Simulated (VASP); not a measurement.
# CaMgCr4: convergence with the SCF solver and precision settings, part 3 of 5

Aim: find what the SCF solver and precision settings change for CaMgCr4, and what they cost. The series runs use LDA, on a cell relaxed with PBE. The cell is invented: it takes the structure of a Materials Project entry for CaMgNi4 (space group 216 there), with some of its atoms replaced by other elements, volume scaled by an estimate. It may not be a known or stable phase.

VASP 6.6.1, plane waves and PAW; the level of theory is named at each step.

Still holding for the runs below: The k-mesh is coarse for a metal.

So far. Step 3 (Second relaxation): It ends with a largest force of 0.014 eV/Å and a pressure of -0.10 GPa. The volume moved by under 0.01 %: the run met its threshold at the first step. Step 4 (SCF solver: ALGO = Normal): The series starts at -7.0977 eV an atom and -8.69 GPa, after 17 cycles in 77 s.

## 5. SCF solver: ALGO = Fast

Level of this step: LDA, spin-polarised from a ferromagnetic start; plane waves and PAW (Cr_pv, Ca_sv, Mg); invented cell (VASP).

Contents of INCAR:

```
SYSTEM = CaMgCr4
PREC = Accurate
ENCUT = 400
EDIFF = 1E-06
NELM = 100
ISMEAR = -1
SIGMA = 0.05
LREAL = .FALSE.
ALGO = Fast
GGA = CA
NBANDS = 40
ISPIN = 2
MAGMOM = 3 3 3 3 0 0
LMAXMIX = 4
LORBIT = 11
LWAVE = .FALSE.
LCHARG = .FALSE.
KPAR = 2
ISIF = 2
```

Contents of POSCAR:

```
CaMgCr4
1.0
    0.0000000000      3.5872913546      3.5872913546
    3.5872913546      0.0000000000      3.5872913546
    3.5872913546      3.5872913546      0.0000000000
Cr Ca Mg
4 1 1
Direct
    0.6281478575      0.1239507142      0.1239507142
    0.1239507142      0.1239507142      0.1239507142
    0.1239507142      0.1239507142      0.6281478575
    0.1239507142      0.6281478575      0.1239507142
    0.5000000000      0.5000000000      0.5000000000
    0.7500000000      0.7500000000      0.7500000000
```

Contents of KPOINTS:

```
Automatic mesh
0
Gamma
6 6 6
0 0 0
```

PAW data sets: Cr_pv, Ca_sv and Mg (PBE family, release 64).

On the command line:

```console
> mpirun -np 2 vasp_std
```

The log of the run:

```text
[banner, memory and clock lines left out]
running    2 mpi-ranks, on    1 nodes
[...]
[... a notice as in an earlier step ...]

 LDA part: xc-table for (Slater(with rela. corr.)+CA(PZ))
 , standard interpolation
 POSCAR, INCAR and KPOINTS ok, starting setup
[...]
entering main loop
       N       E                     dE             d eps       ncg     rms          rms(c)
[... 5 cycles as in an earlier step ...]
RMM:   6    -0.455747858428E+02    0.22617E+01   -0.10222E+02  2896   0.609E+01    0.170E+01
RMM:   7    -0.427010993583E+02    0.28737E+01   -0.17175E+01  2611   0.281E+01    0.513E+00
RMM:   8    -0.426342848986E+02    0.66814E-01   -0.13292E+00  3015   0.442E+00    0.314E+00
RMM:   9    -0.426119867060E+02    0.22298E-01   -0.55182E-01  3325   0.264E+00    0.181E+00
[...]
RMM:  14    -0.426301112827E+02   -0.23397E-03   -0.10863E-03  4044   0.974E-02    0.574E-02
RMM:  15    -0.426302174956E+02   -0.10621E-03   -0.52580E-04  3856   0.698E-02    0.156E-02
RMM:  16    -0.426302366589E+02   -0.19163E-04   -0.20493E-04  3850   0.360E-02    0.112E-02
WARNING in EDDRMM: call to ZHEGV failed, returncode =   8  4     30
RMM:  17    -0.426302465257E+02   -0.98668E-05   -0.90018E-05  3478   0.229E-02    0.489E-03
RMM:  18    -0.426302517198E+02   -0.51941E-05   -0.49575E-05  3206   0.155E-02    0.168E-03
WARNING in EDDRMM: call to ZHEGV failed, returncode =   6  3     18
RMM:  19    -0.426302543399E+02   -0.26200E-05   -0.24418E-05  2332   0.962E-03    0.268E-03
RMM:  20    -0.426302558311E+02   -0.14913E-05   -0.13922E-05  1833   0.688E-03    0.194E-03
RMM:  21    -0.426302567361E+02   -0.90502E-06   -0.84255E-06  1715   0.566E-03
   1 F= -.42630257E+02 E0= -.42586169E+02  d E =-.881755E-01  mag=     0.0003
```

Wall time 1.9 min (2 MPI ranks of Intel Xeon Platinum 8488C (Sapphire Rapids), shared host); peak memory 0.45 GiB; 3.6 min of CPU time.

OUTCAR, selected parts (step 5):

```text
  Total       -5.0166928     -5.0166928     -5.0166928     -0.0000000      0.0000000      0.0000000
  in kB      -87.0558871    -87.0558871    -87.0558871     -0.0000000      0.0000000      0.0000000
  external PRESSURE =     -87.0558871 kB  Pullay stress =       0.0000000 kB

 POSITION                                       TOTAL-FORCE (eV/Angst)
 -----------------------------------------------------------------------------------
      0.88929      2.69800      2.69800         0.054322     -0.054322     -0.054322
      0.88929      0.88929      0.88929         0.054322      0.054322      0.054322
      2.69800      2.69800      0.88929        -0.054322     -0.054322      0.054322
      2.69800      0.88929      2.69800        -0.054322      0.054322     -0.054322
      3.58729      3.58729      3.58729         0.000000      0.000000      0.000000
      5.38094      5.38094      5.38094         0.000000      0.000000      0.000000
 -----------------------------------------------------------------------------------
    total drift:                               -0.000000     -0.000000      0.000000

  FREE ENERGIE OF THE ION-ELECTRON SYSTEM (eV)
  ---------------------------------------------------
  free  energy   TOTEN  =       -42.6302567361 eV

  energy  without entropy=      -42.5420812407  energy(sigma->0) =      -42.58616899

 magnetization (x)
# of ion       s       p       d       tot
------------------------------------------
    1        0.000   0.000   0.000   0.000
    2        0.000   0.000   0.000   0.000
    3        0.000   0.000   0.000   0.000
    4        0.000   0.000   0.000   0.000
    5       -0.000   0.000  -0.000  -0.000
    6        0.000  -0.000   0.000   0.000
--------------------------------------------------
tot          0.000   0.000   0.000   0.000

[... 2 parts as in an earlier step ...]

[... 1 further part left out ...]
[key lines of the parts left out:]
E-fermi :   6.4386
```

Against the first of the series the energy stays within 0.01 meV an atom; the pressure moves by -0.02 GPa, after 21 cycles in 1.9 min.

## 6. SCF solver: ALGO = VeryFast

Edit INCAR of step 5 so:

```diff
@@ -8,3 +8,3 @@
 LREAL = .FALSE.
-ALGO = Fast
+ALGO = VeryFast
 GGA = CA
```

POSCAR is that of step 5.

KPOINTS is that of step 5.

On the command line:

```console
> mpirun -np 2 vasp_std
```

The log of the run:

```text
[... set-up lines as in an earlier step ...]
 entering main loop
       N       E                     dE             d eps       ncg     rms          rms(c)
RMM:   1     0.423461526300E+03    0.42346E+03   -0.28478E+04  1280   0.127E+03
RMM:   2    -0.184224635159E+03   -0.60769E+03   -0.91166E+03  1280   0.454E+02
RMM:   3    -0.197761290592E+02    0.16445E+03   -0.80296E+02  1280   0.204E+02
RMM:   4    -0.359014934997E+02   -0.16125E+02   -0.13510E+02  1280   0.812E+01
[...]
RMM:  21    -0.426298419279E+02   -0.43583E-03   -0.32617E-03  4221   0.120E-01    0.534E-02
RMM:  22    -0.426300287145E+02   -0.18679E-03   -0.15489E-03  4226   0.838E-02    0.129E-02
RMM:  23    -0.426301283184E+02   -0.99604E-04   -0.94947E-04  4050   0.470E-02    0.107E-02
WARNING in EDDRMM: call to ZHEGV failed, returncode =   6  3     23
RMM:  24    -0.426301803510E+02   -0.52033E-04   -0.49047E-04  3694   0.320E-02    0.664E-03
RMM:  25    -0.426302122247E+02   -0.31874E-04   -0.30828E-04  3414   0.237E-02    0.407E-03
RMM:  26    -0.426302303857E+02   -0.18161E-04   -0.17225E-04  2943   0.171E-02    0.442E-03
WARNING in EDDRMM: call to ZHEGV failed, returncode =   8  4     32
RMM:  27    -0.426302414574E+02   -0.11072E-04   -0.10611E-04  2760   0.142E-02    0.250E-03
RMM:  28    -0.426302479658E+02   -0.65085E-05   -0.61652E-05  2400   0.108E-02    0.237E-03
RMM:  29    -0.426302520284E+02   -0.40626E-05   -0.38904E-05  2290   0.844E-03    0.145E-03
RMM:  30    -0.426302544004E+02   -0.23720E-05   -0.22710E-05  2087   0.686E-03    0.518E-04
RMM:  31    -0.426302558781E+02   -0.14777E-05   -0.14313E-05  1928   0.562E-03    0.414E-04
WARNING in EDDRMM: call to ZHEGV failed, returncode =   6  3     26
WARNING in EDDRMM: call to ZHEGV failed, returncode =   6  3     19
RMM:  32    -0.426302567800E+02   -0.90189E-06   -0.87246E-06  1800   0.473E-03
   1 F= -.42630257E+02 E0= -.42586169E+02  d E =-.881748E-01  mag=     0.0002
```

Run time: 3 min. Hardware: 2 MPI ranks; peak memory 0.44 GiB.

From OUTCAR (step 6):

```text
  Total       -5.0149202     -5.0149202     -5.0149202     -0.0000000      0.0000000      0.0000000
  in kB      -87.0251257    -87.0251257    -87.0251257     -0.0000000      0.0000000      0.0000000
  external PRESSURE =     -87.0251257 kB  Pullay stress =       0.0000000 kB

 POSITION                                       TOTAL-FORCE (eV/Angst)
 -----------------------------------------------------------------------------------
      0.88929      2.69800      2.69800         0.054370     -0.054370     -0.054370
      0.88929      0.88929      0.88929         0.054370      0.054370      0.054370
      2.69800      2.69800      0.88929        -0.054370     -0.054370      0.054370
      2.69800      0.88929      2.69800        -0.054370      0.054370     -0.054370
      3.58729      3.58729      3.58729        -0.000000     -0.000000     -0.000000
      5.38094      5.38094      5.38094        -0.000000     -0.000000     -0.000000
 -----------------------------------------------------------------------------------
    total drift:                               -0.000000     -0.000000     -0.000000

  FREE ENERGIE OF THE ION-ELECTRON SYSTEM (eV)
  ---------------------------------------------------
  free  energy   TOTEN  =       -42.6302567800 eV

  energy  without entropy=      -42.5420819494  energy(sigma->0) =      -42.58616936

 magnetization (x)
# of ion       s       p       d       tot
------------------------------------------
    1        0.000   0.000   0.000   0.000
    2        0.000   0.000   0.000   0.000
    3        0.000   0.000   0.000   0.000
    4        0.000   0.000   0.000   0.000
    5       -0.000  -0.000   0.000  -0.000
    6        0.000   0.000   0.000   0.000
--------------------------------------------------
tot          0.000   0.000   0.000   0.000

[... 2 parts as in an earlier step ...]

[... 1 further part left out ...]
[key lines of the parts left out:]
E-fermi :   6.4386
```

Against the first of the series the energy stays within 0.01 meV an atom; the pressure moves by -0.01 GPa, after 32 cycles in 3 min.

## 7. SCF solver: ALGO = All

Edit INCAR of step 6 so:

```diff
@@ -8,3 +8,3 @@
 LREAL = .FALSE.
-ALGO = VeryFast
+ALGO = All
 GGA = CA
```

POSCAR is that of step 6.

KPOINTS is that of step 6.

On the command line:

```console
> mpirun -np 2 vasp_std
```

The log of the run:

```text
[... set-up lines as in an earlier step ...]
 entering main loop
       N       E                     dE             d eps       ncg     rms           ort
DAV:   1     0.655926211892E+03    0.65593E+03   -0.29982E+04   640   0.147E+03
DAV:   2    -0.814522102864E+01   -0.66407E+03   -0.64534E+03   640   0.476E+02
DAV:   3    -0.460378154633E+02   -0.37893E+02   -0.36282E+02   640   0.118E+02
DAV:   4    -0.477898607579E+02   -0.17520E+01   -0.17423E+01   640   0.187E+01
DAV:   5    -0.478365028511E+02   -0.46642E-01   -0.46629E-01   640   0.277E+00
SDA:   6    -0.323246441768E+01    0.44604E+02   -0.46629E-01   640   0.391E+03   0.000E+00
 gam= 0.000 g(H,U,f)=  0.263E+03 0.109E+03 0.186E+02 ort(H,U,f) = 0.000E+00 0.000E+00 0.000E+00
 gam= 0.000 trial= 0.400  step=  0.1929 mean=  0.4000
CGA:   7    -0.386524529832E+02   -0.35420E+02   -0.37720E+02   640   0.136E+02  -0.185E+02
 gam= 0.035 g(H,U,f)=  0.124E+02 0.817E+00 0.332E+00 ort(H,U,f) =-0.254E+02 0.728E+01-0.353E+00
 gam= 0.035 trial= 0.379  step=  0.3453 mean=  0.3793
[...]
gam= 0.531 trial= 0.530  step=  0.6096 mean=  0.5298
CGA:  26    -0.426302504793E+02   -0.62753E-05   -0.62753E-05   640   0.126E-04  -0.987E-09
 gam= 0.610 g(H,U,f)=  0.994E-05 0.236E-05 0.255E-06 ort(H,U,f) = 0.705E-06-0.845E-06 0.140E-06
 gam= 0.610 trial= 0.538  step=  0.5870 mean=  0.5378
CGA:  27    -0.426302541633E+02   -0.36840E-05   -0.36840E-05   640   0.687E-05   0.152E-08
 gam= 0.548 g(H,U,f)=  0.599E-05 0.775E-06 0.108E-06 ort(H,U,f) =-0.668E-06 0.663E-06 0.672E-08
 gam= 0.548 trial= 0.543  step=  0.5856 mean=  0.5427
CGA:  28    -0.426302561771E+02   -0.20138E-05   -0.20131E-05   640   0.357E-05   0.410E-08
 gam= 0.519 g(H,U,f)=  0.281E-05 0.684E-06 0.757E-07 ort(H,U,f) = 0.126E-06-0.173E-06 0.507E-07
 gam= 0.519 trial= 0.547  step=  0.5748 mean=  0.5470
CGA:  29    -0.426302572030E+02   -0.10258E-05   -0.10262E-05   640   0.191E-05   0.348E-09
 gam= 0.536 g(H,U,f)=  0.164E-05 0.216E-06 0.521E-07 ort(H,U,f) = 0.154E-08-0.483E-07 0.471E-07
 gam= 0.536 trial= 0.550  step=  0.5663 mean=  0.5498
CGA:  30    -0.426302577432E+02   -0.54027E-06   -0.54123E-06   640   0.988E-06  -0.141E-08
 gam= 0.517 g(H,U,f)=  0.731E-06 0.230E-06 0.260E-07 ort(H,U,f) =-0.148E-06 0.101E-06 0.459E-07
 gam= 0.517 trial= 0.551  step=  0.6091 mean=  0.5514
 final diagonalization occupied
   1 F= -.42630258E+02 E0= -.42586172E+02  d E =-.881714E-01  mag=     0.0017
```

It took 2.2 min on 2 MPI ranks; peak memory 0.58 GiB.

From OUTCAR (step 7):

```text
  Total       -5.0076339     -5.0076339     -5.0076339      0.0000000      0.0000000      0.0000000
  in kB      -86.8986852    -86.8986852    -86.8986852      0.0000000      0.0000000      0.0000000
  external PRESSURE =     -86.8986852 kB  Pullay stress =       0.0000000 kB

 POSITION                                       TOTAL-FORCE (eV/Angst)
 -----------------------------------------------------------------------------------
      0.88929      2.69800      2.69800         0.054711     -0.054711     -0.054711
      0.88929      0.88929      0.88929         0.054711      0.054711      0.054711
      2.69800      2.69800      0.88929        -0.054711     -0.054711      0.054711
      2.69800      0.88929      2.69800        -0.054711      0.054711     -0.054711
      3.58729      3.58729      3.58729         0.000000     -0.000000     -0.000000
      5.38094      5.38094      5.38094         0.000000     -0.000000     -0.000000
 -----------------------------------------------------------------------------------
    total drift:                               -0.000000     -0.000000     -0.000000

  FREE ENERGIE OF THE ION-ELECTRON SYSTEM (eV)
  ---------------------------------------------------
  free  energy   TOTEN  =       -42.6302577432 eV

  energy  without entropy=      -42.5420863357  energy(sigma->0) =      -42.58617204

 magnetization (x)
# of ion       s       p       d       tot
------------------------------------------
    1       -0.000   0.000   0.000   0.000
    2       -0.000   0.000   0.000   0.000
    3       -0.000   0.000   0.000   0.000
    4       -0.000   0.000   0.000   0.000
    5        0.000   0.000   0.000   0.000
    6       -0.000   0.000   0.000   0.000
--------------------------------------------------
tot         -0.000   0.000   0.001   0.001

[... 2 parts as in an earlier step ...]

[... 1 further part left out ...]
[key lines of the parts left out:]
E-fermi :   6.4387
```

Against the first of the series the energy stays within 0.01 meV an atom and the pressure within 0.01 GPa, after 30 cycles in 2.2 min.

## 8. SCF solver: ALGO = Damped

Edit INCAR of step 7 so:

```diff
@@ -8,3 +8,3 @@
 LREAL = .FALSE.
-ALGO = All
+ALGO = Damped
 GGA = CA
```

POSCAR is that of step 7.

KPOINTS is that of step 7.

On the command line:

```console
> mpirun -np 2 vasp_std
```

The log of the run:

```text
[... set-up lines as in an earlier step ...]
 entering main loop
       N       E                     dE             d eps       ncg     rms           ort
DAV:   1     0.963110832332E+03    0.96311E+03   -0.27081E+04   640   0.147E+03
DAV:   2     0.170903078279E+03   -0.79221E+03   -0.78345E+03   640   0.557E+02
DAV:   3    -0.138346771977E+01   -0.17229E+03   -0.16454E+03   640   0.247E+02
DAV:   4    -0.360431395531E+02   -0.34660E+02   -0.32898E+02   640   0.105E+02
[...]
DMP:  98    -0.426302300236E+02   -0.17388E-05   -0.16789E-05   640   0.256E-05   0.428E-05
DMP:  99    -0.426302316757E+02   -0.16521E-05   -0.15683E-05   640   0.237E-05   0.406E-05
DMP: 100    -0.426302332177E+02   -0.15420E-05   -0.14421E-05   640   0.216E-05   0.379E-05
 final diagonalization occupied
 -----------------------------------------------------------------------------
|                                                                             |
|           W    W    AA    RRRRR   N    N  II  N    N   GGGG   !!!           |
|           W    W   A  A   R    R  NN   N  II  NN   N  G    G  !!!           |
|           W    W  A    A  R    R  N N  N  II  N N  N  G       !!!           |
|           W WW W  AAAAAA  RRRRR   N  N N  II  N  N N  G  GGG   !            |
|           WW  WW  A    A  R   R   N   NN  II  N   NN  G    G                |
|           W    W  A    A  R    R  N    N  II  N    N   GGGG   !!!           |
|                                                                             |
|     The electronic self-consistency was not achieved in the given           |
|     number of steps (NELM). The forces and other quantities evaluated       |
|     might not be reliable so examine the results carefully. If you find     |
|     spurious results, we suggest increasing NELM, if you were close to      |
|     convergence or switching to a different ALGO or adjusting the           |
|     density mixing parameters otherwise.                                    |
|                                                                             |
 -----------------------------------------------------------------------------

   1 F= -.42630233E+02 E0= -.42586145E+02  d E =-.881760E-01  mag=     0.0077
```

Run time: 4.1 min. Hardware: 2 MPI ranks; peak memory 0.57 GiB.

From OUTCAR (step 8):

```text
 spin component 1
 k-point     1 :       0.0000    0.0000    0.0000
  band No.  band energies     occupation
    ...
     22       4.4920      1.00000
     23       4.4920      1.00000
     24       4.4920      1.00000
     25       5.1213      1.00000
     26       5.1213      1.00000
     27       7.4936      0.00000
     28       7.4936      0.00000
     29       7.4936      0.00000
     30       7.5771      0.00000
     31       7.5771      0.00000
    ...

 k-point     2 :       0.1667    0.0000    0.0000
  band No.  band energies     occupation
    ...
     22       4.4101      1.00000
     23       4.6387      1.00000
     24       4.6387      1.00000
     25       5.1958      1.00000
     26       5.1958      1.00000
     27       6.8693      0.00018
     28       6.9668      0.00003
     29       6.9668      0.00003
     30       7.2570      0.00000
     31       7.2570      0.00000
    ...

  Total       -5.0165690     -5.0165690     -5.0165690     -0.0000000     -0.0000000      0.0000000
  in kB      -87.0537374    -87.0537374    -87.0537374     -0.0000000     -0.0000000      0.0000000
  external PRESSURE =     -87.0537374 kB  Pullay stress =       0.0000000 kB

 POSITION                                       TOTAL-FORCE (eV/Angst)
 -----------------------------------------------------------------------------------
      0.88929      2.69800      2.69800         0.054390     -0.054390     -0.054390
      0.88929      0.88929      0.88929         0.054390      0.054390      0.054390
      2.69800      2.69800      0.88929        -0.054390     -0.054390      0.054390
      2.69800      0.88929      2.69800        -0.054390      0.054390     -0.054390
      3.58729      3.58729      3.58729        -0.000000      0.000000      0.000000
      5.38094      5.38094      5.38094        -0.000000      0.000000      0.000000
 -----------------------------------------------------------------------------------
    total drift:                               -0.000000     -0.000000     -0.000000

  FREE ENERGIE OF THE ION-ELECTRON SYSTEM (eV)
  ---------------------------------------------------
  free  energy   TOTEN  =       -42.6302332177 eV

  energy  without entropy=      -42.5420571992  energy(sigma->0) =      -42.58614521

 magnetization (x)
# of ion       s       p       d       tot
------------------------------------------
    1        0.000   0.000   0.002   0.002
    2        0.000   0.000   0.002   0.002
    3        0.000   0.000   0.002   0.002
    4        0.000   0.000   0.002   0.002
    5       -0.000   0.000  -0.000  -0.000
    6       -0.000  -0.000   0.000  -0.000
--------------------------------------------------
tot          0.000   0.000   0.006   0.007

[... 8 parts as in an earlier step ...]

[... 16 further parts left out ...]
[key lines of the parts left out:]
E-fermi :   6.4387
```

EDIFF was not reached within NELM cycles, so the run counts as unconverged.

(Part 3 of 5 ends here.)

[Lines on the potential files, build, host, timing and source positions are cut from VASP's logs without a mark.]

[Logs are printed without paths, hosts, clocks, repeated set-up lines and the standing remarks that a program may print on its own settings, such as how far it seeks lower states.]

[Hosts, paths, dates, database ids (printed as entryN), source tags and the programs' standing remarks are cut or masked in the printed files.]

[A measured line is paired with the nearest computed mode of its activity, which favours agreement.]

[In band tables of VASP the shares of atoms and orbitals are scaled to a sum of 1 inside the atoms' spheres.]
